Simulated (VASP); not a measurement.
# Ba2ZnBi2 (Ibam) in VASP: single point with r2SCAN

Aim: the single point of Ba2ZnBi2 with r2SCAN.

Everything below comes from runs of VASP 6.6.1. Logs are shortened: lines on timing, memory, paths and dates and some standing lists are left out, and cuts for length are marked.

**1. The cell of the first run**

Symmetry: Ibam, No. 72, orthorhombic system. Conventional cell: a = 7.243 Å, b = 14.253 Å, c = 7.053 Å, α = 90.00°, β = 90.00°, γ = 90.00°. Ba (site symmetry m) has 2 Zn at 3.37 Å and 6 Bi at 3.57 to 3.67 Å within 4.4 Å. Within 3.7 Å of Bi (site symmetry m) lie 2 Zn at 2.84 Å and 6 Ba at 3.57 to 3.67 Å. Within 3.7 Å of Zn (site symmetry 222) lie 4 Bi at 2.84 Å and 4 Ba at 3.37 Å and 2 Zn at 3.53 Å.

**2. Single point, r2SCAN**

POSCAR reads:

```
Ba2ZnBi2
1.0
    0.0000000000      0.0000000000      7.0531430000
    7.1262710000     -3.6215880000      3.5265710000
    7.1262710000      3.6215880000     -3.5265710000
Ba Bi Zn
4 4 2
Direct
    0.2932700000      0.0708600000      0.6574000000
    0.7067300000      0.9291400000      0.3426000000
    0.2067300000      0.6574000000      0.0708600000
    0.7932700000      0.3426000000      0.9291400000
    0.2887100000      0.8250200000      0.4024400000
    0.7112900000      0.1749800000      0.5975600000
    0.2112900000      0.4024400000      0.8250200000
    0.7887100000      0.5975600000      0.1749800000
    0.2500000000      0.5000000000      0.5000000000
    0.7500000000      0.5000000000      0.5000000000
```

INCAR.step1 reads:

```
SYSTEM = Ba2ZnBi2
PREC = Accurate ; ENCUT = 520
ISMEAR = 0 ; SIGMA = 0.027
LREAL = .False. ; LASPH = .True.
NELM = 100 ; NBANDS = 73
GGA = PE ; ALGO = Normal
EDIFF = 1E-4 ; LWAVE = .True.
LCHARG = .False. ; KPAR = 4
```

INCAR.step2 reads:

```
SYSTEM = Ba2ZnBi2
PREC = Accurate ; ENCUT = 520
EDIFF = 1E-7 ; ISMEAR = 0
SIGMA = 0.027 ; LREAL = .False.
LASPH = .True. ; NELM = 100
ALGO = Normal ; ISIF = 2
LWAVE = .False. ; LCHARG = .False.
METAGGA = R2SCAN ; LMIXTAU = .True.
NBANDS = 73 ; ISTART = 1
KPAR = 4
```

KPOINTS reads:

```
regular mesh
0
Gamma
  5 5 5
  0 0 0
```

Potentials or basis: VASP PAW PBE potentials, release 64 (Ba_sv, Bi_d, Zn).

On the command line:

```bash
$ cat potpaw_PBE.64/Ba_sv/POTCAR potpaw_PBE.64/Bi_d/POTCAR potpaw_PBE.64/Zn/POTCAR > POTCAR
$ cp INCAR.step1 INCAR
$ mpirun -np 4 vasp_std > vasp.out
$ cp INCAR.step2 INCAR
$ mpirun -np 4 vasp_std > vasp.out
```

OUTCAR:

```text
SYSTEM = Ba2ZnBi2
   PREC = Accurate
   ENCUT = 520
   EDIFF = 1E-7
   ISMEAR = 0
   LREAL = .False.
   LASPH = .True.
   NELM = 100
   ISIF = 2
   METAGGA = R2SCAN
   ISTART = 1

 ion  position               nearest neighbor table
   1  0.293  0.071  0.657-   9 3.37  10 3.37   5 3.57   6 3.59   6 3.59   8 3.60   7 3.61   8 3.67
                             3 4.63   3 4.63
   2  0.707  0.929  0.343-  10 3.37   9 3.37   6 3.57   5 3.59   5 3.59   7 3.60   8 3.61   7 3.67
                             4 4.63   4 4.63
   3  0.207  0.657  0.071-   9 3.37  10 3.37   7 3.57   8 3.59   8 3.59   6 3.60   5 3.61   6 3.67
                             1 4.63   1 4.63
   4  0.793  0.343  0.929-  10 3.37   9 3.37   8 3.57   7 3.59   7 3.59   5 3.60   6 3.61   5 3.67
                             2 4.63   2 4.63
   5  0.289  0.825  0.402-   9 2.84  10 2.84   1 3.57   2 3.59   2 3.59   4 3.60   3 3.61   4 3.67

   6  0.711  0.175  0.598-  10 2.84   9 2.84   2 3.57   1 3.59   1 3.59   3 3.60   4 3.61   3 3.67

   7  0.211  0.402  0.825-   9 2.84  10 2.84   3 3.57   4 3.59   4 3.59   2 3.60   1 3.61   2 3.67

   8  0.789  0.598  0.175-  10 2.84   9 2.84   4 3.57   3 3.59   3 3.59   1 3.60   2 3.61   1 3.67

   9  0.250  0.500  0.500-   5 2.84   7 2.84   6 2.84   8 2.84   1 3.37   3 3.37   4 3.37   2 3.37

  10  0.750  0.500  0.500-   6 2.84   8 2.84   7 2.84   5 2.84   2 3.37   4 3.37   1 3.37   3 3.37

  LATTYP: Found a body centered orthorhombic cell.
 ALAT       =     7.0531430000
 B/A-ratio  =     1.0269430238
 C/A-ratio  =     2.0207362874

  Lattice vectors:

 A1 = (  -7.1262710000,  -3.6215880000,   3.5265710000)
 A2 = (  -7.1262710000,   3.6215880000,  -3.5265710000)
 A3 = (   7.1262710000,  -3.6215880000,  -3.5265720000)

Analysis of symmetry for initial positions (statically):
=====================================================================
 Subroutine PRICEL returns:
 Original cell was already a primitive cell.

 Routine SETGRP: Setting up the symmetry group for a
 body centered orthorhombic supercell.

 Subroutine GETGRP returns: Found  8 space group operations
 (whereof  4 operations were pure point group operations)
 out of a pool of  8 trial point group operations.

The static configuration has the point symmetry C_2h.
 The point group associated with its full space group is D_2h.

Analysis of symmetry for dynamics (positions and initial velocities):
=====================================================================
 Subroutine PRICEL returns:
 Original cell was already a primitive cell.

 Routine SETGRP: Setting up the symmetry group for a
 body centered orthorhombic supercell.

 Subroutine GETGRP returns: Found  8 space group operations
 (whereof  4 operations were pure point group operations)
 out of a pool of  8 trial point group operations.

The dynamic configuration has the point symmetry C_2h.
 The point group associated with its full space group is D_2h.

 Subroutine INISYM returns: Found  8 space group operations
 (whereof  4 operations are pure point group operations),
 and found     1 'primitive' translations

----------------------------------------------------------------------------------------

                                     Primitive cell

  volume of cell :     364.0609

  direct lattice vectors                    reciprocal lattice vectors
     0.000000000  0.000000000  7.053143000     0.000000000  0.138060964  0.141780764
     7.126271000 -3.621588000  3.526571000     0.070162923 -0.138060983  0.000000000
     7.126271000  3.621588000 -3.526571000     0.070162923  0.138060983  0.000000000

  length of vectors
     7.053143000  8.737067072  8.737067072     0.197895464  0.154866623  0.154866623

  position of ions in fractional coordinates (direct lattice)
     0.293270000  0.070860000  0.657400000
     0.706730000  0.929140000  0.342600000
     0.206730000  0.657400000  0.070860000
     0.793270000  0.342600000  0.929140000
     0.288710000  0.825020000  0.402440000
     0.711290000  0.174980000  0.597560000
     0.211290000  0.402440000  0.825020000
     0.788710000  0.597560000  0.174980000
     0.250000000  0.500000000  0.500000000
     0.750000000  0.500000000  0.500000000

  ion indices of the primitive-cell ions
   primitive index   ion index
                 1           1
                 2           2
                 3           3
                 4           4
                 5           5
                 6           6
                 7           7
                 8           8
                 9           9
                10          10

----------------------------------------------------------------------------------------

 KPOINTS: regular mesh

Automatic generation of k-mesh.
 Grid dimensions read from file:
 generate k-points for:    5    5    5

 Generating k-lattice:

  Cartesian coordinates                     Fractional coordinates (reciprocal lattice)
     0.000000000  0.027612193  0.028356153     0.200000000 -0.000000000  0.000000000
     0.014032585 -0.027612197  0.000000000     0.000000000  0.200000000  0.000000000
     0.014032585  0.027612197  0.000000000     0.000000000  0.000000000  0.200000000

  Length of vectors
     0.039579093  0.030973325  0.030973325

  Shift w.r.t. Gamma in fractional coordinates (k-lattice)
     0.000000000  0.000000000  0.000000000

 Subroutine IBZKPT returns following result:
 ===========================================

 Found     27 irreducible k-points:

 Following reciprocal coordinates:
            Coordinates               Weight
  0.000000  0.000000  0.000000      1.000000
  0.200000  0.000000  0.000000      4.000000
  0.400000  0.000000  0.000000      4.000000
  0.000000  0.200000 -0.000000      4.000000
  0.200000  0.200000 -0.000000      4.000000
  0.400000  0.200000  0.000000      8.000000
[... 16 lines left out ...]
  0.400000 -0.200000  0.200000      4.000000
 -0.400000 -0.200000  0.200000      2.000000
 [... further k-points ...]
   k-points           NKPTS =     27   k-points in BZ     NKDIM =     27   number of bands    NBANDS=     73
   number of dos      NEDOS =    301   number of ions     NIONS =     10
   total plane-waves  NPLWV = 264600
   dimension x,y,z NGX =    54 NGY =   70 NGZ =   70
   dimension x,y,z NGXF=   108 NGYF=  140 NGZF=  140
   ions per type =               4   4   2
   NGX,Y,Z   is equivalent  to a cutoff of  12.73, 13.32, 13.32 a.u.
   NGXF,Y,Z  is equivalent  to a cutoff of  25.46, 26.64, 26.64 a.u.
 SYSTEM =  Ba2ZnBi2
   PREC   = accura    normal or accurate (medium, high low for compatibility)
   ISTART =      1    job   : 0-new  1-cont  2-samecut
   ICHARG =      0    charge: 1-file 2-atom 10-const
   ISPIN  =      1    spin polarized calculation?
   LNONCOLLINEAR =      F non collinear calculations
   LSORBIT =      F    spin-orbit coupling
   LASPH  =      T    aspherical Exc in radial PAW
   ENCUT  =  520.0 eV  38.22 Ry    6.18 a.u.  13.11 16.25 16.25*2*pi/ulx,y,z
   NELM   =    100;   NELMIN=  2; NELMDL=  0     # of ELM steps
   EDIFF  = 0.1E-06   stopping-criterion for ELM
   LREAL  =      F    real-space projection
   EDIFFG = 0.1E-05   stopping-criterion for IOM
   NSW    =      0    number of steps for IOM
   IBRION =     -1    ionic relax: 0-MD 1-quasi-New 2-CG
   NFREE  =      0    steps in history (QN), initial steepest desc. (CG)
   ISIF   =      2    stress and relaxation
   ISYM   =      2    0-nonsym 1-usesym 2-fastsym
   POTIM  = 0.5000    time-step for ionic-motion
   TEBEG  =    0.0;   TEEND  =   0.0 temperature during run
   PSTRESS=    0.0 pullay stress
   NELECT =     124.0000    total number of electrons
   NUPDOWN=      -1.0000    fix difference up-down
   EMIN   =  10.00;   EMAX   =-10.00  energy-range for DOS
   EFERMI =   0.00;   METHOD = LEGACY
   ISMEAR =     0;   SIGMA  =   0.03  broadening in eV -4-tet -1-fermi 0-gaus
   EFERMI_NEDOS =   21; number of points for ismear=-14 and -15
   IALGO  =     38    algorithm
   IMIX   =      4    mixing-type and parameters
     AMIX     =   0.40;   BMIX     =  1.00
     AMIX_MAG =   1.60;   BMIX_MAG =  1.00
  volume/ion in A,a.u.               =      36.41       245.68
  Fermi-wavevector in a.u.,A,eV,Ry     =   1.143293  2.160510 17.784418  1.307118
  Thomas-Fermi vector in A             =   2.279988
   LORBIT       =      0    0 simple, 1 ext, 2 COOP (PROOUT), +10 PAW based schemes
   METAGGA = R2SCAN    functional components
   LHFCALC =     F    Hartree Fock is set to
   AEXX    =    0.0000 exact exchange contribution
   IVDW    =     0    specifies the selected vdW correction
   LEPSILON=     F    determine dielectric tensor
   LRPA    =     F    only Hartree local field effects (RPA)
 non-spin polarized calculation
 Gauss-broadening in eV      SIGMA  =   0.03
  energy-cutoff  :      520.00
  volume of cell :      364.06
 maximum number of plane-waves:      9829
 NGX is ok and might be reduce to    54
   NGX = 27   NGY = 33   NGZ = 33

 number of electron     123.9999982 magnetization

 Free energy of the ion-electron system (eV)
  ---------------------------------------------------
  ext. energy  EPLUGINS =         0.00000000
  ---------------------------------------------------
  free energy    TOTEN  =      -366.63513702 eV

  energy without entropy =     -366.63513702  energy(sigma->0) =     -366.63513702

 E-fermi :   3.9121     XC(G=0):  -9.4621

 val. band max:        3.7412568793   @ k =   0.0000   0.0000   0.0000
 cond. band min:       4.0858039224   @ k =   0.0000  -0.4000   0.4000
 fundamental gap:      0.3445470432
 Fermi energy:         3.9120678574

 k-point     1 :       0.0000    0.0000    0.0000
  band No.  band energies     occupation
      1     -25.3829      2.00000
      2     -25.3677      2.00000
      3     -25.3647      2.00000
      4     -25.3636      2.00000
      5     -18.7154      2.00000
      6     -18.7090      2.00000
[... 65 lines left out ...]
     72       6.8247      0.00000
     73       6.9395      0.00000
[... 1746 lines left out ...]
     72       6.8559      0.00000
     73       7.0324      0.00000

 [... further k-points ...]

------------------------ aborting loop because EDIFF is reached ----------------------------------------

  FORCE on cell =-STRESS in cart. coord.  units (eV):
  Direction    XX          YY          ZZ          XY          YZ          ZX
  --------------------------------------------------------------------------------------
  -------------------------------------------------------------------------------------
  Total        4.1343568      3.9297478      3.7593774      0.0000000      0.0000005      0.0000000
  in kB       18.1946824     17.2942290     16.5444541      0.0000000      0.0000024      0.0000000
  external PRESSURE =      17.3444552 kB  Pullay stress =       0.0000000 kB

 VOLUME and BASIS-vectors are now :
 -----------------------------------------------------------------------------
  energy-cutoff  :      520.00
  volume of cell :      364.06
      direct lattice vectors                 reciprocal lattice vectors
     0.000000000  0.000000000  7.053143000     0.000000000  0.138060964  0.141780764
     7.126271000 -3.621588000  3.526571000     0.070162923 -0.138060983  0.000000000
     7.126271000  3.621588000 -3.526571000     0.070162923  0.138060983  0.000000000

 POSITION                                       TOTAL-FORCE (eV/Angst)
 -----------------------------------------------------------------------------------
      5.18978      2.12421      0.00000         0.002338      0.021519      0.000000
      9.06276     -2.12421      7.05314        -0.002338     -0.021519     -0.000000
      5.18978     -2.12421      3.52657         0.002338     -0.021519     -0.000000
      9.06276      2.12421      3.52657        -0.002338      0.021519      0.000000
      8.74721     -1.53041      3.52657        -0.043951      0.054156      0.000000
      5.50533      1.53041      3.52657         0.043951     -0.054156     -0.000000
      8.74721      1.53041      0.00000        -0.043951     -0.054156     -0.000000
      5.50533     -1.53041      7.05314         0.043951      0.054156      0.000000
      7.12627      0.00000      1.76329        -0.000000      0.000000     -0.000000
      7.12627      0.00000      5.28986        -0.000000      0.000000     -0.000000
 -----------------------------------------------------------------------------------
    total drift:                                0.000000     -0.000000      0.000000

  FREE ENERGIE OF THE ION-ELECTRON SYSTEM (eV)
  ---------------------------------------------------
  free  energy   TOTEN  =      -366.6351370183 eV

  energy  without entropy=     -366.6351370183  energy(sigma->0) =     -366.63513702
```

It took 44 min on 4 MPI ranks of Intel Xeon Platinum 8259CL at 2.50GHz (Skylake/Cascade Lake), shared host; peak memory 1.1 GiB.

Results:

```
Free energy            : -366.6351 eV
Pressure               : 1.7 GPa
Largest force          : 0.070 eV/Å
Band gap on the k mesh : 0.34 eV (least direct gap 0.61 eV)
```

Forces in eV/Å, atoms in the order of the input:
```
Ba   0.002  0.022  0.000
Ba  -0.002 -0.022  0.000
Ba   0.002 -0.022  0.000
Ba  -0.002  0.022  0.000
Bi  -0.044  0.054  0.000
Bi   0.044 -0.054  0.000
Bi  -0.044 -0.054  0.000
Bi   0.044  0.054  0.000
Zn   0.000  0.000  0.000
Zn   0.000  0.000  0.000
```

Levels at points of the mesh, in eV from the valence-band top:
| k point | band 60 | band 61 | band 62 | band 63 | band 64 | band 65 |
| --- | --- | --- | --- | --- | --- | --- |
| (0.00, 0.00, 0.00) | -0.05 | -0.04 | 0.00 | 0.65 | 1.21 | 1.32 |

Caveat: the PAW data sets were made with another functional, which shifts forces and pressure a little; spin-orbit coupling is left out, which moves the levels of the heavy elements.
